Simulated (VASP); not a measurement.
# Sn2P5 (a cell with a defect) in VASP: notebook

The runs below take Sn2P5 (a cell with a defect) through single point, with PBE.

Everything below comes from runs of VASP 6.6.1. Logs are shortened: lines on timing, memory, paths and dates and some standing lists are left out, and cuts for length are marked.

## 1. The crystal as given

The cell holds a defect, 7 atoms: a = 5.519 Å, b = 5.519 Å, c = 5.519 Å, α = 83.95°, β = 83.95°, γ = 83.95°.

## 2. Single point, PBE

File INCAR:

```
SYSTEM = Sn2P5
  ALGO = Normal
  EDIFF = 1E-7
  ENCUT = 520
  GGA = PE
  ISIF = 2
  ISMEAR = 1
  LASPH = .True.
  LCHARG = .False.
  LREAL = .False.
  LWAVE = .False.
  NBANDS = 36
  NELM = 100
  PREC = Accurate
  SIGMA = 0.15
```

File KPOINTS:

```
k-points
0
Gamma
  3 3 3
  0 0 0
```

File POSCAR:

```
Sn2P5
1.0
    3.6909297100      2.1309594300      3.5057649000
   -3.6909297100      2.1309594300      3.5057649000
    0.0000000000     -4.2619183500      3.5057652000
P Sn
5 2
Direct
    0.8335328736      0.2519048913      0.7856853571
    0.8207033865      0.7984515404      0.2163463456
    0.1988149987      0.7807973633      0.0192101758
    0.7507243575      0.1960334907      0.1896811478
    0.2254869375      0.1485155448      0.7955119827
    0.2619351873      0.3046057371      0.2485025846
    0.6948058011      0.7476661954      0.7435610078
```

Potentials or basis: VASP PAW PBE potentials, release 64 (P, Sn_d).

Command:

```console
$ cat potpaw_PBE.64/P/POTCAR potpaw_PBE.64/Sn_d/POTCAR > POTCAR
$ mpirun -np 1 vasp_std > vasp.out
```

OUTCAR:

```text
SYSTEM = Sn2P5
   EDIFF = 1E-7
   ENCUT = 520
   GGA = PE
   ISIF = 2
   ISMEAR = 1
   LASPH = .True.
   LREAL = .False.
   NELM = 100
   PREC = Accurate

 ion  position               nearest neighbor table
   1  0.834  0.252  0.786-   5 2.18   4 2.22   7 2.75   7 3.00
   2  0.821  0.798  0.216-   4 2.18   3 2.25   7 2.82   7 2.91
   3  0.199  0.781  0.019-   2 2.25   5 2.27   6 2.80   7 2.99   7 3.34   6 3.34
   4  0.751  0.196  0.190-   2 2.18   1 2.22   6 2.69   6 3.00
   5  0.225  0.149  0.796-   1 2.18   3 2.27   6 2.76   6 3.04   7 3.23
   6  0.262  0.305  0.249-   4 2.69   5 2.76   3 2.80   4 3.00   5 3.04   3 3.34
   7  0.695  0.748  0.744-   1 2.75   2 2.82   2 2.91   3 2.99   1 3.00   5 3.23   3 3.34

  LATTYP: Found a trigonal (rhomboedric) cell.
 ALAT       =     5.5185448943
 COS(alpha) =     0.1053516096

  Lattice vectors:

 A1 = (   3.6909297100,   2.1309594300,   3.5057649000)
 A2 = (  -3.6909297100,   2.1309594300,   3.5057649000)
 A3 = (   0.0000000000,  -4.2619183500,   3.5057652000)

Analysis of symmetry for initial positions (statically):
=====================================================================
 Subroutine PRICEL returns:
 Original cell was already a primitive cell.

 Routine SETGRP: Setting up the symmetry group for a
 trigonal (rhombohedral) supercell.

 Subroutine GETGRP returns: Found  1 space group operations
 (whereof  1 operations were pure point group operations)
 out of a pool of 12 trial point group operations.

The static configuration has the point symmetry C_1 .

Analysis of symmetry for dynamics (positions and initial velocities):
=====================================================================
 Subroutine PRICEL returns:
 Original cell was already a primitive cell.

 Routine SETGRP: Setting up the symmetry group for a
 trigonal (rhombohedral) supercell.

 Subroutine GETGRP returns: Found  1 space group operations
 (whereof  1 operations were pure point group operations)
 out of a pool of 12 trial point group operations.

The dynamic configuration has the point symmetry C_1 .

 Subroutine INISYM returns: Found  1 space group operations
 (whereof  1 operations are pure point group operations),
 and found     1 'primitive' translations

----------------------------------------------------------------------------------------

                                     Primitive cell

  volume of cell :     165.4417

  direct lattice vectors                    reciprocal lattice vectors
     3.690929710  2.130959430  3.505764900     0.135467224  0.078212042  0.095081479
    -3.690929710  2.130959430  3.505764900    -0.135467224  0.078212042  0.095081479
     0.000000000 -4.261918350  3.505765200     0.000000000 -0.156424072  0.095081490

  length of vectors
     5.518544894  5.518544894  5.518544886     0.183054582  0.183054582  0.183054582

  position of ions in fractional coordinates (direct lattice)
     0.833532874  0.251904891  0.785685357
     0.820703387  0.798451540  0.216346346
     0.198814999  0.780797363  0.019210176
     0.750724357  0.196033491  0.189681148
     0.225486938  0.148515545  0.795511983
     0.261935187  0.304605737  0.248502585
     0.694805801  0.747666195  0.743561008

  ion indices of the primitive-cell ions
   primitive index   ion index
                 1           1
                 2           2
                 3           3
                 4           4
                 5           5
                 6           6
                 7           7

----------------------------------------------------------------------------------------

 KPOINTS: k-points

Automatic generation of k-mesh.
 Grid dimensions read from file:
 generate k-points for:    3    3    3

 Generating k-lattice:

  Cartesian coordinates                     Fractional coordinates (reciprocal lattice)
     0.045155741  0.026070681  0.031693826     0.333333333  0.000000000  0.000000000
    -0.045155741  0.026070681  0.031693826     0.000000000  0.333333333  0.000000000
     0.000000000 -0.052141357  0.031693830     0.000000000  0.000000000  0.333333333

  Length of vectors
     0.061018194  0.061018194  0.061018194

  Shift w.r.t. Gamma in fractional coordinates (k-lattice)
     0.000000000  0.000000000  0.000000000

 Subroutine IBZKPT returns following result:
 ===========================================

 Found     14 irreducible k-points:

 Following reciprocal coordinates:
            Coordinates               Weight
  0.000000  0.000000  0.000000      1.000000
  0.333333  0.000000 -0.000000      2.000000
  0.000000  0.333333 -0.000000      2.000000
  0.000000  0.000000  0.333333      2.000000
  0.333333  0.333333 -0.000000      2.000000
 -0.333333 -0.000000 -0.333333      2.000000
  0.000000  0.333333  0.333333      2.000000
 -0.333333  0.333333  0.000000      2.000000
  0.333333  0.000000 -0.333333      2.000000
 -0.000000 -0.333333  0.333333      2.000000
  0.333333  0.333333  0.333333      2.000000
 -0.333333  0.333333  0.333333      2.000000
  0.333333 -0.333333  0.333333      2.000000
  0.333333  0.333333 -0.333333      2.000000
   k-points           NKPTS =     14   k-points in BZ     NKDIM =     14   number of bands    NBANDS=     36
   number of dos      NEDOS =    301   number of ions     NIONS =      7
   total plane-waves  NPLWV =  74088
   dimension x,y,z NGX =    42 NGY =   42 NGZ =   42
   dimension x,y,z NGXF=    84 NGYF=   84 NGZF=   84
   ions per type =               5   2
   NGX,Y,Z   is equivalent  to a cutoff of  12.65, 12.65, 12.65 a.u.
   NGXF,Y,Z  is equivalent  to a cutoff of  25.30, 25.30, 25.30 a.u.
 SYSTEM =  Sn2P5
   PREC   = accura    normal or accurate (medium, high low for compatibility)
   ISTART =      0    job   : 0-new  1-cont  2-samecut
   ICHARG =      2    charge: 1-file 2-atom 10-const
   ISPIN  =      1    spin polarized calculation?
   LNONCOLLINEAR =      F non collinear calculations
   LSORBIT =      F    spin-orbit coupling
   LASPH  =      T    aspherical Exc in radial PAW
   ENCUT  =  520.0 eV  38.22 Ry    6.18 a.u.  10.26 10.26 10.26*2*pi/ulx,y,z
   NELM   =    100;   NELMIN=  2; NELMDL= -5     # of ELM steps
   EDIFF  = 0.1E-06   stopping-criterion for ELM
   LREAL  =      F    real-space projection
   EDIFFG = 0.1E-05   stopping-criterion for IOM
   NSW    =      0    number of steps for IOM
   IBRION =     -1    ionic relax: 0-MD 1-quasi-New 2-CG
   NFREE  =      0    steps in history (QN), initial steepest desc. (CG)
   ISIF   =      2    stress and relaxation
   ISYM   =      2    0-nonsym 1-usesym 2-fastsym
   POTIM  = 0.5000    time-step for ionic-motion
   TEBEG  =    0.0;   TEEND  =   0.0 temperature during run
   PSTRESS=    0.0 pullay stress
   NELECT =      53.0000    total number of electrons
   NUPDOWN=      -1.0000    fix difference up-down
   EMIN   =  10.00;   EMAX   =-10.00  energy-range for DOS
   EFERMI =   0.00;   METHOD = LEGACY
   ISMEAR =     1;   SIGMA  =   0.15  broadening in eV -4-tet -1-fermi 0-gaus
   EFERMI_NEDOS =   21; number of points for ismear=-14 and -15
   IALGO  =     38    algorithm
   IMIX   =      4    mixing-type and parameters
     AMIX     =   0.40;   BMIX     =  1.00
     AMIX_MAG =   1.60;   BMIX_MAG =  1.00
  volume/ion in A,a.u.               =      23.63       159.49
  Fermi-wavevector in a.u.,A,eV,Ry     =   1.120173  2.116820 17.072423  1.254788
  Thomas-Fermi vector in A             =   2.256818
   LORBIT       =      0    0 simple, 1 ext, 2 COOP (PROOUT), +10 PAW based schemes
   GGA     = PE    functional components
   LHFCALC =     F    Hartree Fock is set to
   AEXX    =    0.0000 exact exchange contribution
   IVDW    =     0    specifies the selected vdW correction
   LEPSILON=     F    determine dielectric tensor
   LRPA    =     F    only Hartree local field effects (RPA)
 non-spin polarized calculation
 Methfessel and Paxton  Order N= 1 SIGMA  =   0.15
  energy-cutoff  :      520.00
  volume of cell :      165.44
 maximum number of plane-waves:      4471
 NGX is ok and might be reduce to    42
   NGX = 21   NGY = 21   NGZ = 21

 number of electron      53.0000006 magnetization

 Free energy of the ion-electron system (eV)
  ---------------------------------------------------
  ext. energy  EPLUGINS =         0.00000000
  ---------------------------------------------------
  free energy    TOTEN  =       -33.40155709 eV

  energy without entropy =      -33.39488083  energy(sigma->0) =      -33.39933167

 E-fermi :   5.7127     XC(G=0):  -9.4423

 val. band max:        5.6918627370   @ k =   0.3333   0.0000  -0.3333
 cond. band min:       5.7144074242   @ k =   0.3333   0.3333  -0.3333
 fundamental gap:      0.0225446872
 Fermi energy:         5.7127339000

 k-point     1 :       0.0000    0.0000    0.0000
  band No.  band energies     occupation
      1     -15.8279      2.00000
      2     -15.8163      2.00000
      3     -15.8037      2.00000
      4     -15.7820      2.00000
      5     -15.7738      2.00000
      6     -15.7652      2.00000
[... 28 lines left out ...]
     35      10.2342      0.00000
     36      10.9684      0.00000

 k-point     2 :       0.3333    0.0000   -0.0000
  band No.  band energies     occupation
      1     -15.8272      2.00000
      2     -15.8166      2.00000
      3     -15.8038      2.00000
      4     -15.7812      2.00000
      5     -15.7737      2.00000
      6     -15.7649      2.00000
[... 28 lines left out ...]
     35      10.2740      0.00000
     36      11.0509      0.00000

 k-point     3 :       0.0000    0.3333   -0.0000
  band No.  band energies     occupation
      1     -15.8271      2.00000
      2     -15.8167      2.00000
      3     -15.8036      2.00000
      4     -15.7802      2.00000
      5     -15.7737      2.00000
      6     -15.7651      2.00000
[... 28 lines left out ...]
     35      10.6208      0.00000
     36      11.0416      0.00000

 k-point     4 :       0.0000    0.0000    0.3333
  band No.  band energies     occupation
      1     -15.8273      2.00000
      2     -15.8166      2.00000
      3     -15.8038      2.00000
      4     -15.7798      2.00000
      5     -15.7739      2.00000
      6     -15.7652      2.00000
[... 28 lines left out ...]
     35      10.6960      0.00000
     36      11.3404      0.00000

 k-point     5 :       0.3333    0.3333   -0.0000
  band No.  band energies     occupation
      1     -15.8265      2.00000
      2     -15.8172      2.00000
      3     -15.8039      2.00000
      4     -15.7798      2.00000
      5     -15.7732      2.00000
      6     -15.7652      2.00000
[... 265 lines left out ...]
 k-point    12 :      -0.3333    0.3333    0.3333
  band No.  band energies     occupation
      1     -15.8261      2.00000
      2     -15.8173      2.00000
      3     -15.8040      2.00000
      4     -15.7778      2.00000
      5     -15.7732      2.00000
      6     -15.7654      2.00000
[... 28 lines left out ...]
     35       9.7472      0.00000
     36       9.9944      0.00000

 k-point    13 :       0.3333   -0.3333    0.3333
  band No.  band energies     occupation
      1     -15.8260      2.00000
      2     -15.8173      2.00000
      3     -15.8041      2.00000
      4     -15.7780      2.00000
      5     -15.7729      2.00000
      6     -15.7656      2.00000
[... 28 lines left out ...]
     35       9.7477      0.00000
     36       9.9254      0.00000

 k-point    14 :       0.3333    0.3333   -0.3333
  band No.  band energies     occupation
      1     -15.8260      2.00000
      2     -15.8174      2.00000
      3     -15.8041      2.00000
      4     -15.7779      2.00000
      5     -15.7731      2.00000
      6     -15.7654      2.00000
[... 28 lines left out ...]
     35       9.6285      0.00000
     36       9.9044      0.00000

------------------------ aborting loop because EDIFF is reached ----------------------------------------

  FORCE on cell =-STRESS in cart. coord.  units (eV):
  Direction    XX          YY          ZZ          XY          YZ          ZX
  --------------------------------------------------------------------------------------
  -------------------------------------------------------------------------------------
  Total        1.1402901     -1.1163786      1.1240553      0.4742590      1.7485891      0.2707779
  in kB       11.0428443    -10.8112801     10.8856227      4.5928383     16.9337592      2.6222789
  external PRESSURE =       3.7057290 kB  Pullay stress =       0.0000000 kB

 VOLUME and BASIS-vectors are now :
 -----------------------------------------------------------------------------
  energy-cutoff  :      520.00
  volume of cell :      165.44
      direct lattice vectors                 reciprocal lattice vectors
     3.690929710  2.130959430  3.505764900     0.135467224  0.078212042  0.095081479
    -3.690929710  2.130959430  3.505764900    -0.135467224  0.078212042  0.095081479
     0.000000000 -4.261918350  3.505765200     0.000000000 -0.156424072  0.095081490

 POSITION                                       TOTAL-FORCE (eV/Angst)
 -----------------------------------------------------------------------------------
      2.14675     -1.03550      6.55972         0.013822     -0.035286      0.047923
      0.08213      2.52830      6.43484         0.005073      0.016511      0.039151
     -2.14806      2.00564      3.50164        -0.031022     -0.011352      0.003879
      2.04733      1.20910      3.98409         0.034509      0.035002     -0.021913
      0.28410     -2.59342      4.10004        -0.018342     -0.003875     -0.040441
     -0.15749      0.14818      2.85735        -0.016565     -0.005112     -0.014137
     -0.19510     -0.09515      7.66372         0.012525      0.004111     -0.014461
 -----------------------------------------------------------------------------------
    total drift:                                0.001138     -0.000154     -0.000314

  FREE ENERGIE OF THE ION-ELECTRON SYSTEM (eV)
  ---------------------------------------------------
  free  energy   TOTEN  =       -33.4015570887 eV

  energy  without entropy=      -33.3948808304  energy(sigma->0) =      -33.39933167
```

Run time: 1.8 min. Hardware: 1 thread of AMD EPYC 7R43 (Zen 3), shared host; peak memory 0.24 GiB.

Results:

```
Free energy            : -33.4016 eV
Pressure               : 0.4 GPa
Largest force          : 0.061 eV/Å
Band gap on the k mesh : none (metal or under the smearing width)
```

Forces on the atoms (eV/Å):
```
P    0.014 -0.035  0.048
P    0.005  0.017  0.039
P   -0.031 -0.011  0.004
P    0.035  0.035 -0.022
P   -0.018 -0.004 -0.040
Sn  -0.017 -0.005 -0.014
Sn   0.013  0.004 -0.014
```

Levels at points of the mesh, in eV from the Fermi level:
```tsv
k point	band 23	band 24	band 25	band 26	band 27	band 28	band 29	band 30	band 31	band 32
(0.00, 0.00, 0.00)	-2.61	-2.21	-1.79	-1.61	-0.72	1.16	1.61	1.78	2.26	2.50
```

Caveat: the k mesh is coarse (spacing up to 0.38 Å⁻¹), so the values aren't converged.

## 3. Single point, PBE

File INCAR:

```
SYSTEM = Sn2P5
  PREC = Accurate
  ENCUT = 520
  EDIFF = 1E-7
  ISMEAR = 1
  SIGMA = 0.15
  LREAL = .False.
  LASPH = .True.
  NELM = 100
  ALGO = Normal
  ISIF = 2
  LWAVE = .False.
  LCHARG = .False.
  GGA = PE
  NBANDS = 36
```

File KPOINTS:

```
Automatic mesh
0
Gamma
  3 3 3
  0 0 0
```

File POSCAR:

```
Sn2P5
1.0
    3.6909297100      2.1309594300      3.5057649000
   -3.6909297100      2.1309594300      3.5057649000
    0.0000000000     -4.2619183500      3.5057652000
P Sn
5 2
Direct
    0.8377671843      0.2552873841      0.7802920345
    0.8190885450      0.7978529740      0.2101116690
    0.1744725154      0.7716683911     -0.0426693095
    0.7535976984      0.1949132579      0.1820554274
    0.2311345415      0.1495239383      0.7959828178
    0.2604665110      0.3248822595      0.2423975303
    0.7219871180      0.7461997167      0.7285990311
```

Potentials or basis: VASP PAW PBE potentials, release 64 (P, Sn_d).

Command:

```console
$ cat potpaw_PBE.64/P/POTCAR potpaw_PBE.64/Sn_d/POTCAR > POTCAR
$ mpirun -np 1 vasp_std > vasp.out
```

It took 2.1 min on 1 thread of AMD EPYC 7R43 (Zen 3), shared host; peak memory 0.23 GiB.

Results (log left out):

- Free energy: -33.5918 eV
- Pressure: 0.7 GPa
- Largest force: 0.558 eV/Å
- Band gap on the k mesh: none (metal or under the smearing width)

Forces on the atoms (eV/Å):
```
P    0.051 -0.102  0.067
P   -0.091 -0.077  0.097
P   -0.118  0.198 -0.508
P    0.063 -0.033  0.062
P    0.021 -0.135  0.033
Sn  -0.121  0.046  0.140
Sn   0.195  0.105  0.110
```

Stress tensor (GPa, compression positive):
```
 1.21 -0.02 -1.01
-0.02 -0.49  1.24
-1.01  1.24  1.25
```

Levels at points of the mesh, in eV from the Fermi level:
| k point | band 22 | band 23 | band 24 | band 25 | band 26 | band 27 | band 28 | band 29 | band 30 | band 31 |
| --- | --- | --- | --- | --- | --- | --- | --- | --- | --- | --- |
| (0.00, 0.00, 0.00) | -3.18 | -2.69 | -2.19 | -1.81 | -1.62 | -0.76 | 1.29 | 1.65 | 1.83 | 2.23 |

Caveat: the k mesh is coarse (spacing up to 0.38 Å⁻¹), so the values aren't converged.

## 4. Single point, PBE

File INCAR:

```
  PREC = Accurate
  ENCUT = 520
  EDIFF = 1E-6
  ISMEAR = 1
  SIGMA = 0.15
  LREAL = False
  LASPH = True
  NELM = 80
  ALGO = Normal
  ISIF = 2
  LWAVE = False
  LCHARG = False
  GGA = PE
  NBANDS = 36
```

File KPOINTS:

```
Automatic mesh
0
Gamma
  3 3 3
```

File POSCAR:

```
Sn2P5
1.0
    3.6909297100      2.1309594300      3.5057649000
   -3.6909297100      2.1309594300      3.5057649000
    0.0000000000     -4.2619183500      3.5057652000
P Sn
5 2
Direct
    0.8292207055      0.2567389283      0.7889315670
    0.8284800508      0.7926481574      0.1920375698
    0.1674297817      0.7690749428     -0.1053662669
    0.7654231268      0.1895113195      0.1903188885
    0.2260672788      0.1542991822      0.7864595757
    0.2633089397      0.3487768367      0.2397223206
    0.7310951822      0.7416320938      0.7029365254
```

Command:

```console
$ cat potpaw_PBE.64/P/POTCAR potpaw_PBE.64/Sn_d/POTCAR > POTCAR
$ mpirun -np 1 vasp_std > vasp.out
```

Wall time 1.9 min (1 thread of AMD EPYC 7R43 (Zen 3), shared host); peak memory 0.23 GiB.

The run converged. Its results:

```
Free energy            : -33.7138 eV
Pressure               : 0.2 GPa
Largest force          : 0.062 eV/Å
Band gap on the k mesh : none (metal or under the smearing width)
```

Forces on the atoms (eV/Å):
```
P    0.037 -0.047  0.015
P   -0.043  0.037  0.022
P   -0.026  0.016  0.021
P    0.021  0.012 -0.045
P    0.000 -0.021 -0.027
Sn   0.009 -0.002 -0.008
Sn   0.003  0.006  0.022
```

Stress tensor (GPa, compression positive):
```
 0.95 -0.69 -0.85
-0.69 -0.79  1.10
-0.85  1.10  0.42
```

Levels at points of the mesh, in eV from the Fermi level:
```tsv
k point	band 22	band 23	band 24	band 25	band 26	band 27	band 28	band 29	band 30	band 31
(0.00, 0.00, 0.00)	-3.24	-2.64	-2.03	-1.76	-1.75	-0.73	1.36	1.67	1.80	2.32
```

Caveat: the k mesh is coarse (spacing up to 0.38 Å⁻¹), so the values aren't converged.
